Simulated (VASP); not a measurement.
# TiRh (P4/mmm) in VASP: notebook

TiRh is run at these levels: PBEsol; tasks: single point.

All numbers are computed with VASP 6.6.1; they aren't measurements. Logs are shortened: lines on timing, memory, paths and dates and some standing lists are left out, and cuts for length are marked.

## Step 1: The cell of the first run

The structure is tetragonal, space group P4/mmm (No. 123). The conventional cell has a = 3.047 Å, b = 3.047 Å, c = 3.416 Å, α = 90.00°, β = 90.00°, γ = 90.00°. Ti (site symmetry 4/mmm) has 8 Rh at 2.75 Å and 6 Ti at 3.05 to 3.42 Å within 3.6 Å. Rh (site symmetry 4/mmm) has 8 Ti at 2.75 Å and 6 Rh at 3.05 to 3.42 Å within 3.6 Å.

## Step 2: Single point, PBEsol (volume scaled by 1.06)

INCAR

```
SYSTEM = TiRh
  PREC = Accurate
  ENCUT = 520
  EDIFF = 1E-6
  ISMEAR = -1
  SIGMA = 0.05
  LREAL = .False.
  LASPH = .True.
  NELM = 60
  ALGO = Normal
  ISIF = 2
  LWAVE = .False.
  LCHARG = .True.
  GGA = PS
  LELF = .True.
  LVHAR = .True.
  NBANDS = 20
```

KPOINTS

```
regular mesh
0
Gamma
  11 11 10
  0 0 0
```

POSCAR

```
TiRh
1.0
    3.0466031134      0.0000000000      0.0000000000
    0.0000000000      3.0466031134      0.0000000000
    0.0000000000      0.0000000000      3.4157029551
Ti Rh
1 1
Direct
    0.5000000000      0.5000000000      0.5000000000
    0.0000000000      0.0000000000      0.0000000000
```

Potentials or basis: VASP PAW PBE potentials, release 64 (Ti_sv, Rh_pv).

Run with:

```sh
$ cat potpaw_PBE.64/Ti_sv/POTCAR potpaw_PBE.64/Rh_pv/POTCAR > POTCAR
$ mpirun -np 1 vasp_std > vasp.out
```

OUTCAR:

```text
SYSTEM = TiRh
   PREC = Accurate
   ENCUT = 520
   EDIFF = 1E-6
   ISMEAR = -1
   LREAL = .False.
   LASPH = .True.
   NELM = 60
   ISIF = 2
   GGA = PS

 ion  position               nearest neighbor table
   1  0.500  0.500  0.500-   2 2.75   2 2.75   2 2.75   2 2.75   2 2.75   2 2.75   2 2.75   2 2.75

   2  0.000  0.000  0.000-   1 2.75   1 2.75   1 2.75   1 2.75   1 2.75   1 2.75   1 2.75   1 2.75

  LATTYP: Found a simple tetragonal cell.
 ALAT       =     3.0466031134
 C/A-ratio  =     1.1211512717

  Lattice vectors:

 A1 = (   3.0466031134,   0.0000000000,   0.0000000000)
 A2 = (   0.0000000000,   3.0466031134,   0.0000000000)
 A3 = (   0.0000000000,   0.0000000000,   3.4157029551)

Analysis of symmetry for initial positions (statically):
=====================================================================
 Subroutine PRICEL returns:
 Original cell was already a primitive cell.

 Routine SETGRP: Setting up the symmetry group for a
 simple tetragonal supercell.

 Subroutine GETGRP returns: Found 16 space group operations
 (whereof 16 operations were pure point group operations)
 out of a pool of 16 trial point group operations.

The static configuration has the point symmetry D_4h.

Analysis of symmetry for dynamics (positions and initial velocities):
=====================================================================
 Subroutine PRICEL returns:
 Original cell was already a primitive cell.

 Routine SETGRP: Setting up the symmetry group for a
 simple tetragonal supercell.

 Subroutine GETGRP returns: Found 16 space group operations
 (whereof 16 operations were pure point group operations)
 out of a pool of 16 trial point group operations.

The dynamic configuration has the point symmetry D_4h.

 Subroutine INISYM returns: Found 16 space group operations
 (whereof 16 operations are pure point group operations),
 and found     1 'primitive' translations

----------------------------------------------------------------------------------------

                                     Primitive cell

  volume of cell :      31.7038

  direct lattice vectors                    reciprocal lattice vectors
     3.046603113  0.000000000  0.000000000     0.328234418  0.000000000  0.000000000
     0.000000000  3.046603113  0.000000000     0.000000000  0.328234418  0.000000000
     0.000000000  0.000000000  3.415702955     0.000000000  0.000000000  0.292765505

  length of vectors
     3.046603113  3.046603113  3.415702955     0.328234418  0.328234418  0.292765505

  position of ions in fractional coordinates (direct lattice)
     0.500000000  0.500000000  0.500000000
     0.000000000  0.000000000  0.000000000

  ion indices of the primitive-cell ions
   primitive index   ion index
                 1           1
                 2           2

----------------------------------------------------------------------------------------

 KPOINTS: regular mesh

Automatic generation of k-mesh.
 Grid dimensions read from file:
 generate k-points for:   11   11   10

 Generating k-lattice:

  Cartesian coordinates                     Fractional coordinates (reciprocal lattice)
     0.029839493  0.000000000  0.000000000     0.090909091  0.000000000  0.000000000
     0.000000000  0.029839493  0.000000000     0.000000000  0.090909091  0.000000000
     0.000000000  0.000000000  0.029276550     0.000000000  0.000000000  0.100000000

  Length of vectors
     0.029839493  0.029839493  0.029276550

  Shift w.r.t. Gamma in fractional coordinates (k-lattice)
     0.000000000  0.000000000  0.000000000

 Subroutine IBZKPT returns following result:
 ===========================================

 Found    126 irreducible k-points:

 Following reciprocal coordinates:
            Coordinates               Weight
  0.000000  0.000000  0.000000      1.000000
  0.090909  0.000000  0.000000      4.000000
  0.181818  0.000000  0.000000      4.000000
  0.272727  0.000000  0.000000      4.000000
  0.363636  0.000000  0.000000      4.000000
  0.454545  0.000000  0.000000      4.000000
[... 16 lines left out ...]
  0.090909  0.000000  0.100000      8.000000
  0.181818  0.000000  0.100000      8.000000
 [... further k-points ...]
   k-points           NKPTS =    126   k-points in BZ     NKDIM =    126   number of bands    NBANDS=     20
   number of dos      NEDOS =    301   number of ions     NIONS =      2
   total plane-waves  NPLWV =  16128
   dimension x,y,z NGX =    24 NGY =   24 NGZ =   28
   dimension x,y,z NGXF=    48 NGYF=   48 NGZF=   56
   ions per type =               1   1
   NGX,Y,Z   is equivalent  to a cutoff of  13.10, 13.10, 13.63 a.u.
   NGXF,Y,Z  is equivalent  to a cutoff of  26.19, 26.19, 27.26 a.u.
 SYSTEM =  TiRh
   PREC   = accura    normal or accurate (medium, high low for compatibility)
   ISTART =      0    job   : 0-new  1-cont  2-samecut
   ICHARG =      2    charge: 1-file 2-atom 10-const
   ISPIN  =      1    spin polarized calculation?
   LNONCOLLINEAR =      F non collinear calculations
   LSORBIT =      F    spin-orbit coupling
   LASPH  =      T    aspherical Exc in radial PAW
   ENCUT  =  520.0 eV  38.22 Ry    6.18 a.u.   5.66  5.66  6.35*2*pi/ulx,y,z
   NELM   =     60;   NELMIN=  2; NELMDL= -5     # of ELM steps
   EDIFF  = 0.1E-05   stopping-criterion for ELM
   LREAL  =      F    real-space projection
   EDIFFG = 0.1E-04   stopping-criterion for IOM
   NSW    =      0    number of steps for IOM
   IBRION =     -1    ionic relax: 0-MD 1-quasi-New 2-CG
   NFREE  =      0    steps in history (QN), initial steepest desc. (CG)
   ISIF   =      2    stress and relaxation
   ISYM   =      2    0-nonsym 1-usesym 2-fastsym
   POTIM  = 0.5000    time-step for ionic-motion
   TEBEG  =    0.0;   TEEND  =   0.0 temperature during run
   PSTRESS=    0.0 pullay stress
   NELECT =      27.0000    total number of electrons
   NUPDOWN=      -1.0000    fix difference up-down
   EMIN   =  10.00;   EMAX   =-10.00  energy-range for DOS
   EFERMI =   0.00;   METHOD = LEGACY
   ISMEAR =    -1;   SIGMA  =   0.05  broadening in eV -4-tet -1-fermi 0-gaus
   EFERMI_NEDOS =   21; number of points for ismear=-14 and -15
   IALGO  =     38    algorithm
   IMIX   =      4    mixing-type and parameters
     AMIX     =   0.40;   BMIX     =  1.00
     AMIX_MAG =   1.60;   BMIX_MAG =  1.00
  volume/ion in A,a.u.               =      15.85       106.97
  Fermi-wavevector in a.u.,A,eV,Ry     =   1.551763  2.932407 32.762410  2.407969
  Thomas-Fermi vector in A             =   2.656236
   LORBIT       =      0    0 simple, 1 ext, 2 COOP (PROOUT), +10 PAW based schemes
   GGA     = PS    functional components
   LHFCALC =     F    Hartree Fock is set to
   AEXX    =    0.0000 exact exchange contribution
   IVDW    =     0    specifies the selected vdW correction
   LEPSILON=     F    determine dielectric tensor
   LRPA    =     F    only Hartree local field effects (RPA)
 non-spin polarized calculation
  energy-cutoff  :      520.00
  volume of cell :       31.70
 maximum number of plane-waves:       870
 NGX is ok and might be reduce to    24
   NGX = 11   NGY = 11   NGZ = 13

 number of electron      27.0000007 magnetization

 Free energy of the ion-electron system (eV)
  ---------------------------------------------------
  ext. energy  EPLUGINS =         0.00000000
  ---------------------------------------------------
  free energy    TOTEN  =       -17.82423260 eV

  energy without entropy =      -17.80382451  energy(sigma->0) =      -17.81402855

 E-fermi :   9.7427     XC(G=0): -12.7016

 val. band max:        9.7423469409   @ k =   0.2727   0.0000   0.3000
 cond. band min:       9.7439708479   @ k =   0.4545   0.0909   0.5000
 fundamental gap:      0.0016239070
 Fermi energy:         9.7426537759

 k-point     1 :       0.0000    0.0000    0.0000
  band No.  band energies     occupation
      1     -47.6149      2.00000
      2     -36.8015      2.00000
      3     -36.7898      2.00000
      4     -36.7898      2.00000
      5     -23.8953      2.00000
      6     -23.8085      2.00000
[... 12 lines left out ...]
     19      15.9018      0.00000
     20      19.1873      0.00000

 k-point     2 :       0.0909    0.0000    0.0000
  band No.  band energies     occupation
      1     -47.6132      2.00000
      2     -36.8005      2.00000
      3     -36.7979      2.00000
      4     -36.7889      2.00000
      5     -23.8944      2.00000
      6     -23.8279      2.00000
[... 12 lines left out ...]
     19      16.4634      0.00000
     20      18.4534      0.00000

 k-point     3 :       0.1818    0.0000    0.0000
  band No.  band energies     occupation
      1     -47.6086      2.00000
      2     -36.8196      2.00000
      3     -36.7979      2.00000
      4     -36.7868      2.00000
      5     -23.8922      2.00000
      6     -23.8796      2.00000
[... 12 lines left out ...]
     19      16.8701      0.00000
     20      17.7573      0.00000

 k-point     4 :       0.2727    0.0000    0.0000
  band No.  band energies     occupation
      1     -47.6026      2.00000
      2     -36.8480      2.00000
      3     -36.7945      2.00000
      4     -36.7839      2.00000
      5     -23.9467      2.00000
      6     -23.8892      2.00000
[... 12 lines left out ...]
     19      15.1812      0.00000
     20      19.3783      0.00000

 k-point     5 :       0.3636    0.0000    0.0000
  band No.  band energies     occupation
      1     -47.5970      2.00000
      2     -36.8739      2.00000
      3     -36.7914      2.00000
      4     -36.7813      2.00000
      5     -24.0078      2.00000
      6     -23.8865      2.00000
[... 12 lines left out ...]
     19      13.8342      0.00000
     20      21.1523      0.00000

 k-point     6 :       0.4545    0.0000    0.0000
  band No.  band energies     occupation
      1     -47.5936      2.00000
      2     -36.8893      2.00000
      3     -36.7895      2.00000
      4     -36.7798      2.00000
      5     -24.0439      2.00000
      6     -23.8849      2.00000
[... 12 lines left out ...]
     19      13.1771      0.00000
     20      22.9159      0.00000

 k-point     7 :       0.0909    0.0909    0.0000
  band No.  band energies     occupation
      1     -47.6115      2.00000
      2     -36.7996      2.00000
      3     -36.7975      2.00000
      4     -36.7967      2.00000
      5     -23.8935      2.00000
      6     -23.8287      2.00000
[... 12 lines left out ...]
     19      16.9076      0.00000
     20      18.7083      0.00000
[... 277 lines left out ...]
 k-point    20 :       0.4545    0.3636    0.0000
  band No.  band energies     occupation
      1     -47.5734      2.00000
      2     -36.8861      2.00000
      3     -36.8691      2.00000
      4     -36.7812      2.00000
      5     -24.0093      2.00000
      6     -23.9709      2.00000
[... 12 lines left out ...]
     19      13.0140      0.00000
     20      18.8354      0.00000

 k-point    21 :       0.4545    0.4545    0.0000
  band No.  band energies     occupation
      1     -47.5697      2.00000
      2     -36.8856      2.00000
      3     -36.8853      2.00000
      4     -36.7797      2.00000
      5     -24.0035      2.00000
      6     -24.0024      2.00000
[... 12 lines left out ...]
     19      12.5378      0.00000
     20      18.2884      0.00000

 k-point    22 :       0.0000    0.0000    0.1000
  band No.  band energies     occupation
      1     -47.6146      2.00000
      2     -36.8036      2.00000
      3     -36.7894      2.00000
      4     -36.7894      2.00000
      5     -23.9039      2.00000
      6     -23.8087      2.00000
[... 12 lines left out ...]
     19      15.2810      0.00000
     20      19.5770      0.00000

 k-point    23 :       0.0909    0.0000    0.1000
  band No.  band energies     occupation
      1     -47.6129      2.00000
      2     -36.8028      2.00000
      3     -36.7975      2.00000
      4     -36.7886      2.00000
      5     -23.9029      2.00000
      6     -23.8278      2.00000
[... 12 lines left out ...]
     19      15.8053      0.00000
     20      18.8266      0.00000

 k-point    24 :       0.1818    0.0000    0.1000
  band No.  band energies     occupation
      1     -47.6082      2.00000
      2     -36.8196      2.00000
      3     -36.8002      2.00000
      4     -36.7865      2.00000
      5     -23.9005      2.00000
      6     -23.8783      2.00000
[... 12 lines left out ...]
     19      16.7029      0.00000
     20      17.4959      0.00000

 [... further k-points ...]
[... 5 lines left out ...]
  --------------------------------------------------------------------------------------
  -------------------------------------------------------------------------------------
  Total       -3.2723645     -3.2723645     -2.8679269      0.0000000      0.0000000      0.0000000
  in kB     -165.3713963   -165.3713963   -144.9328413      0.0000000      0.0000000      0.0000000
  external PRESSURE =    -158.5585446 kB  Pullay stress =       0.0000000 kB

 VOLUME and BASIS-vectors are now :
 -----------------------------------------------------------------------------
  energy-cutoff  :      520.00
  volume of cell :       31.70
      direct lattice vectors                 reciprocal lattice vectors
     3.046603113  0.000000000  0.000000000     0.328234418  0.000000000  0.000000000
     0.000000000  3.046603113  0.000000000     0.000000000  0.328234418  0.000000000
     0.000000000  0.000000000  3.415702955     0.000000000  0.000000000  0.292765505

 POSITION                                       TOTAL-FORCE (eV/Angst)
 -----------------------------------------------------------------------------------
      1.52330      1.52330      1.70785         0.000000      0.000000      0.000000
      0.00000      0.00000      0.00000         0.000000      0.000000      0.000000
 -----------------------------------------------------------------------------------
    total drift:                                0.000000      0.000000     -0.000000

  FREE ENERGIE OF THE ION-ELECTRON SYSTEM (eV)
  ---------------------------------------------------
  free  energy   TOTEN  =       -17.8242325961 eV

  energy  without entropy=      -17.8038245088  energy(sigma->0) =      -17.81402855
```

Wall time 24 s (1 thread of Intel Xeon 6975P-C (Granite Rapids), shared host); peak memory 0.2 GiB.

Results:

| Property | Result |
| --- | --- |
| Free energy | -17.8242 eV |
| Pressure | -15.9 GPa |

Stress tensor (GPa, compression positive):
```
-16.54   0.00   0.00
  0.00 -16.54   0.00
  0.00   0.00 -14.49
```

Caveat: the PAW data sets were made with another functional, which shifts forces and pressure a little.

(Part 1 of 2 ends here.)
